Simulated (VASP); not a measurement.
Here is a VASP 6.6.1 calculation.

File INCAR:

```
ALGO = Normal
EDIFF = 1E-6
ENCUT = 520
GGA = PS
ISIF = 2
ISMEAR = 0
LASPH = True
LCHARG = False
LREAL = False
LWAVE = False
NBANDS = 17
NELM = 100
PREC = Accurate
SIGMA = 0.05
```

Contents of KPOINTS:

```
k-points
0
Gamma
  8 8 8
```

The input POSCAR:

```
TlF
1.0
    0.0000000000      2.7475000000      3.0400000000
    2.5900000000      0.0000000000      3.0400000000
    2.5900000000      2.7475000000      0.0000000000
Tl F
1 1
Direct
    0.0000000000      0.0000000000      0.0000000000
    0.5102796053      0.5102796053      0.4897203947
```

Potentials or basis: VASP PAW PBE potentials, release 64 (Tl_d, F).

Command:

```console
$ cat potpaw_PBE.64/Tl_d/POTCAR potpaw_PBE.64/F/POTCAR > POTCAR
$ mpirun -np 1 vasp_std > vasp.out
```

Question: Predict the largest force.

Answer: 0.032 eV/Å.

Question: What does it give for the pressure?

Answer: 0.5 GPa.

Forces on the atoms (eV/Å):
```
Tl   0.000  0.000 -0.032
F    0.000  0.000  0.032
```

Caveat: the PAW data sets were made with another functional, which shifts forces and pressure a little.

Time and hardware: the PBEsol single point behind this (2 atoms in its input) took 45 s of wall time on one MPI rank of Intel Xeon Platinum 8375C (Ice Lake). The host was shared with other jobs, which can slow a run.
